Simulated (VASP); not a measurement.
MgO (rock salt): the lattice constant a from VASP (plane waves, PAW) at several levels of theory. Static lattice.

```json
[
 {"level": "LDA", "lattice constant a (Å)": "4.148", "error against measurement": "-1.0 %"},
 {"level": "PBE", "lattice constant a (Å)": "4.249", "error against measurement": "+1.4 %"},
 {"level": "PBEsol", "lattice constant a (Å)": "4.212", "error against measurement": "+0.5 %"},
 {"level": "RPBE", "lattice constant a (Å)": "4.292", "error against measurement": "+2.5 %"},
 {"level": "AM05", "lattice constant a (Å)": "4.218", "error against measurement": "+0.7 %"},
 {"level": "PBE-D3(BJ)", "lattice constant a (Å)": "4.203", "error against measurement": "+0.3 %"},
 {"level": "SCAN", "lattice constant a (Å)": "4.187", "error against measurement": "-0.05 %"},
 {"level": "r2SCAN", "lattice constant a (Å)": "4.197", "error against measurement": "+0.2 %"},
 {"level": "HSE06", "lattice constant a (Å)": "4.200", "error against measurement": "+0.3 %"},
 {"level": "HSEsol", "lattice constant a (Å)": "4.175", "error against measurement": "-0.3 %"},
 {"level": "PBE0", "lattice constant a (Å)": "4.201", "error against measurement": "+0.3 %"}
]
```

Measured: 4.189 Å at 0 K (as given by Daniel Mejia-Rodriguez et al., Physical Review B (2018), arXiv:1807.09216; static lattice: zero-point anharmonic expansion removed).

The cell of the LDA run:

```
MgO
1.0
    0.00000     2.07378     2.07378
    2.07378     0.00000     2.07378
    2.07378     2.07378     0.00000
Mg O
1 1
Cartesian
  0.00000   0.00000   0.00000
  2.07378   2.07378   2.07378
```

Only levels that ran to the end are used. Left out are those held back, those with too coarse a band path, GW runs whose mesh misses a band edge, hybrids' fits of cells that aren't cubic and levels without matching references; a question may draw on a part of the rest.

The compound is MgO in the rock salt structure.
